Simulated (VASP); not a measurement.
# TaRu (P4/mmm) in VASP: a series of runs, part 3 of 3

VASP 6.6.1. Earlier steps stand in the parts before.

## (6) Single point, r2SCAN (strain +0.015 along x and y, -0.030 along z)

POSCAR reads:

```
TaRu
1.0
    3.2348050000      0.0000000000      0.0000000000
    0.0000000000      3.2348050000      0.0000000000
    0.0000000000      0.0000000000      3.0913900000
Ta Ru
1 1
Direct
    0.5000000000      0.5000000000      0.5000000000
    0.0000000000      0.0000000000      0.0000000000
```

INCAR.step1 reads:

```
  ALGO = Normal
  EDIFF = 1E-4
  ENCUT = 520
  GGA = PE
  ISMEAR = 0
  LASPH = T
  LCHARG = F
  LREAL = F
  LWAVE = T
  NBANDS = 20
  NELM = 60
  PREC = Accurate
  SIGMA = 0.15
```

INCAR.step2 reads:

```
  ALGO = Normal
  EDIFF = 1E-7
  ENCUT = 520
  ISIF = 2
  ISMEAR = 0
  ISTART = 1
  LASPH = T
  LCHARG = T
  LELF = T
  LMIXTAU = T
  LREAL = F
  LVHAR = T
  LWAVE = F
  METAGGA = R2SCAN
  NBANDS = 20
  NELM = 60
  PREC = Accurate
  SIGMA = 0.15
```

KPOINTS reads:

```
k-points
0
Gamma
  16 16 16
```

Potentials or basis: VASP PAW PBE potentials, release 64 (Ta_pv, Ru_pv).

Launch:

```console
> cat potpaw_PBE.64/Ta_pv/POTCAR potpaw_PBE.64/Ru_pv/POTCAR > POTCAR
> cp INCAR.step1 INCAR
> mpirun -np 1 vasp_std > vasp.out
> cp INCAR.step2 INCAR
> mpirun -np 1 vasp_std > vasp.out
```

OUTCAR:

```text
EDIFF = 1E-7
   ENCUT = 520
   ISIF = 2
   ISMEAR = 0
   ISTART = 1
   LASPH = T
   LREAL = F
   METAGGA = R2SCAN
   NELM = 60
   PREC = Accurate

 ion  position               nearest neighbor table
   1  0.500  0.500  0.500-   2 2.76   2 2.76   2 2.76   2 2.76   2 2.76   2 2.76   2 2.76   2 2.76

   2  0.000  0.000  0.000-   1 2.76   1 2.76   1 2.76   1 2.76   1 2.76   1 2.76   1 2.76   1 2.76

  LATTYP: Found a simple tetragonal cell.
 ALAT       =     3.2348050000
 C/A-ratio  =     0.9556650246

  Lattice vectors:

 A1 = (   3.2348050000,   0.0000000000,   0.0000000000)
 A2 = (   0.0000000000,   3.2348050000,   0.0000000000)
 A3 = (   0.0000000000,   0.0000000000,   3.0913900000)

Analysis of symmetry for initial positions (statically):
=====================================================================
 Subroutine PRICEL returns:
 Original cell was already a primitive cell.

 Routine SETGRP: Setting up the symmetry group for a
 simple tetragonal supercell.

 Subroutine GETGRP returns: Found 16 space group operations
 (whereof 16 operations were pure point group operations)
 out of a pool of 16 trial point group operations.

The static configuration has the point symmetry D_4h.

Analysis of symmetry for dynamics (positions and initial velocities):
=====================================================================
 Subroutine PRICEL returns:
 Original cell was already a primitive cell.

 Routine SETGRP: Setting up the symmetry group for a
 simple tetragonal supercell.

 Subroutine GETGRP returns: Found 16 space group operations
 (whereof 16 operations were pure point group operations)
 out of a pool of 16 trial point group operations.

The dynamic configuration has the point symmetry D_4h.

[... 103 lines left out ...]
   NFREE  =      0    steps in history (QN), initial steepest desc. (CG)
   ISIF   =      2    stress and relaxation
   ISYM   =      2    0-nonsym 1-usesym 2-fastsym
   POTIM  = 0.5000    time-step for ionic-motion
   TEBEG  =    0.0;   TEEND  =   0.0 temperature during run
   PSTRESS=    0.0 pullay stress
   NELECT =      25.0000    total number of electrons
   NUPDOWN=      -1.0000    fix difference up-down
   EMIN   =  10.00;   EMAX   =-10.00  energy-range for DOS
   EFERMI =   0.00;   METHOD = LEGACY
   ISMEAR =     0;   SIGMA  =   0.15  broadening in eV -4-tet -1-fermi 0-gaus
   EFERMI_NEDOS =   21; number of points for ismear=-14 and -15
   IALGO  =     38    algorithm
   IMIX   =      4    mixing-type and parameters
     AMIX     =   0.40;   BMIX     =  1.00
     AMIX_MAG =   1.60;   BMIX_MAG =  1.00
  volume/ion in A,a.u.               =      16.17       109.15
  Fermi-wavevector in a.u.,A,eV,Ry     =   1.502351  2.839032 30.709158  2.257059
  Thomas-Fermi vector in A             =   2.613603
   LORBIT       =      0    0 simple, 1 ext, 2 COOP (PROOUT), +10 PAW based schemes
   METAGGA = R2SCAN    functional components
   LHFCALC =     F    Hartree Fock is set to
   AEXX    =    0.0000 exact exchange contribution
   IVDW    =     0    specifies the selected vdW correction
   LEPSILON=     F    determine dielectric tensor
   LRPA    =     F    only Hartree local field effects (RPA)
 non-spin polarized calculation
 Gauss-broadening in eV      SIGMA  =   0.15
  energy-cutoff  :      520.00
  volume of cell :       32.35
 maximum number of plane-waves:       892
   NGX = 13   NGY = 13   NGZ = 11

 number of electron      25.0000007 magnetization

 Free energy of the ion-electron system (eV)
  ---------------------------------------------------
  ext. energy  EPLUGINS =         0.00000000
  ---------------------------------------------------
  free energy    TOTEN  =       -74.64231561 eV

  energy without entropy =      -74.61196816  energy(sigma->0) =      -74.62714188

 E-fermi :   9.2289     XC(G=0): -14.3407

 val. band max:        9.2221542017   @ k =   0.5000   0.1250   0.2500
 cond. band min:       9.2294742053   @ k =   0.4375   0.0625   0.5000
 fundamental gap:      0.0073200036
 Fermi energy:         9.2288926732

 k-point     1 :       0.0000    0.0000    0.0000
  band No.  band energies     occupation
      1     -35.3577      2.00000
      2     -35.3577      2.00000
      3     -35.3236      2.00000
      4     -27.1401      2.00000
      5     -27.1401      2.00000
      6     -27.0698      2.00000
[... 541 lines left out ...]
     19      17.6825      0.00000
     20      19.2518      0.00000

 [... further k-points ...]
[... 5 lines left out ...]
  --------------------------------------------------------------------------------------
  -------------------------------------------------------------------------------------
  Total       -1.1755566     -1.1755566     -1.5111550      0.0000000      0.0000000      0.0000000
  in kB      -58.2242781    -58.2242781    -74.8461708      0.0000000      0.0000000      0.0000000
  external PRESSURE =     -63.7649090 kB  Pullay stress =       0.0000000 kB

 VOLUME and BASIS-vectors are now :
 -----------------------------------------------------------------------------
  energy-cutoff  :      520.00
  volume of cell :       32.35
      direct lattice vectors                 reciprocal lattice vectors
     3.234805000  0.000000000  0.000000000     0.309137645  0.000000000  0.000000000
     0.000000000  3.234805000  0.000000000     0.000000000  0.309137645  0.000000000
     0.000000000  0.000000000  3.091390000     0.000000000  0.000000000  0.323479082

 POSITION                                       TOTAL-FORCE (eV/Angst)
 -----------------------------------------------------------------------------------
      1.61740      1.61740      1.54570         0.000000      0.000000      0.000000
      0.00000      0.00000      0.00000         0.000000      0.000000      0.000000
 -----------------------------------------------------------------------------------
    total drift:                                0.000000      0.000000     -0.000000

  FREE ENERGIE OF THE ION-ELECTRON SYSTEM (eV)
  ---------------------------------------------------
  free  energy   TOTEN  =       -74.6423156057 eV

  energy  without entropy=      -74.6119681576  energy(sigma->0) =      -74.62714188
```

OUTCAR.step1:

```text
EDIFF = 1E-4
   ENCUT = 520
   GGA = PE
   ISMEAR = 0
   LASPH = T
[... 774 lines left out ...]
 -----------------------------------------------------------------------------------
      1.61740      1.61740      1.54570         0.000000      0.000000      0.000000
      0.00000      0.00000      0.00000         0.000000      0.000000      0.000000
 -----------------------------------------------------------------------------------
    total drift:                                0.000000      0.000000     -0.000000

  FREE ENERGIE OF THE ION-ELECTRON SYSTEM (eV)
  ---------------------------------------------------
  free  energy   TOTEN  =       -21.6147130464 eV

  energy  without entropy=      -21.5830666147  energy(sigma->0) =      -21.59888983
```

Run time: 5.4 min. Hardware: 1 thread of Intel Xeon Platinum 8488C (Sapphire Rapids), shared host; peak memory 0.36 GiB.

What came out:

```yaml
Free_energy: -74.6423 eV
Pressure: -6.4 GPa
Band_gap_on_the_k_mesh: zero (an odd number of electrons rules out a gap without spin polarisation)
```

Caveat: the cell differs from its parent crystal (strain +0.015 along x and y, -0.030 along z); the cell stands under tension; the PAW data sets were made with another functional, which shifts forces and pressure a little; spin-orbit coupling is left out, which moves the levels of the heavy elements.

## (7) Summary

```tsv
cell	gap on the mesh (eV)	pressure (GPa)
a = 3.187, b = 3.187, c = 3.283 Å, 2 atoms	none	-13.3
a = 3.235, b = 3.235, c = 3.187 Å, 2 atoms	none	-13.3
a = 3.139, b = 3.139, c = 3.235 Å, 2 atoms	none	-2.9
a = 3.139, b = 3.139, c = 3.283 Å, 2 atoms	none	-6.5
a = 3.235, b = 3.235, c = 3.091 Å, 2 atoms	none	-6.4
```

Alike in all rows: task single point; level r2SCAN; potentials or basis VASP PAW PBE potentials, release 64 (Ta_pv, Ru_pv); no spin polarisation; k mesh 16 × 16 × 16; cutoff (eV) 520; smearing gaussian 0.15 eV.

Caveats: the PAW data sets were made with another functional, which shifts forces and pressure a little; spin-orbit coupling is left out, which moves the levels of the heavy elements; the cell stands under tension (at least some runs); the stress differs along the axes, from -15 to -9 GPa (at least some runs); the stress differs along the axes, from -5 to 2 GPa (at least some runs); the stress differs along the axes, from -9 to -1 GPa (at least some runs).

Absolute energies hang on the potentials; compare differences alone.
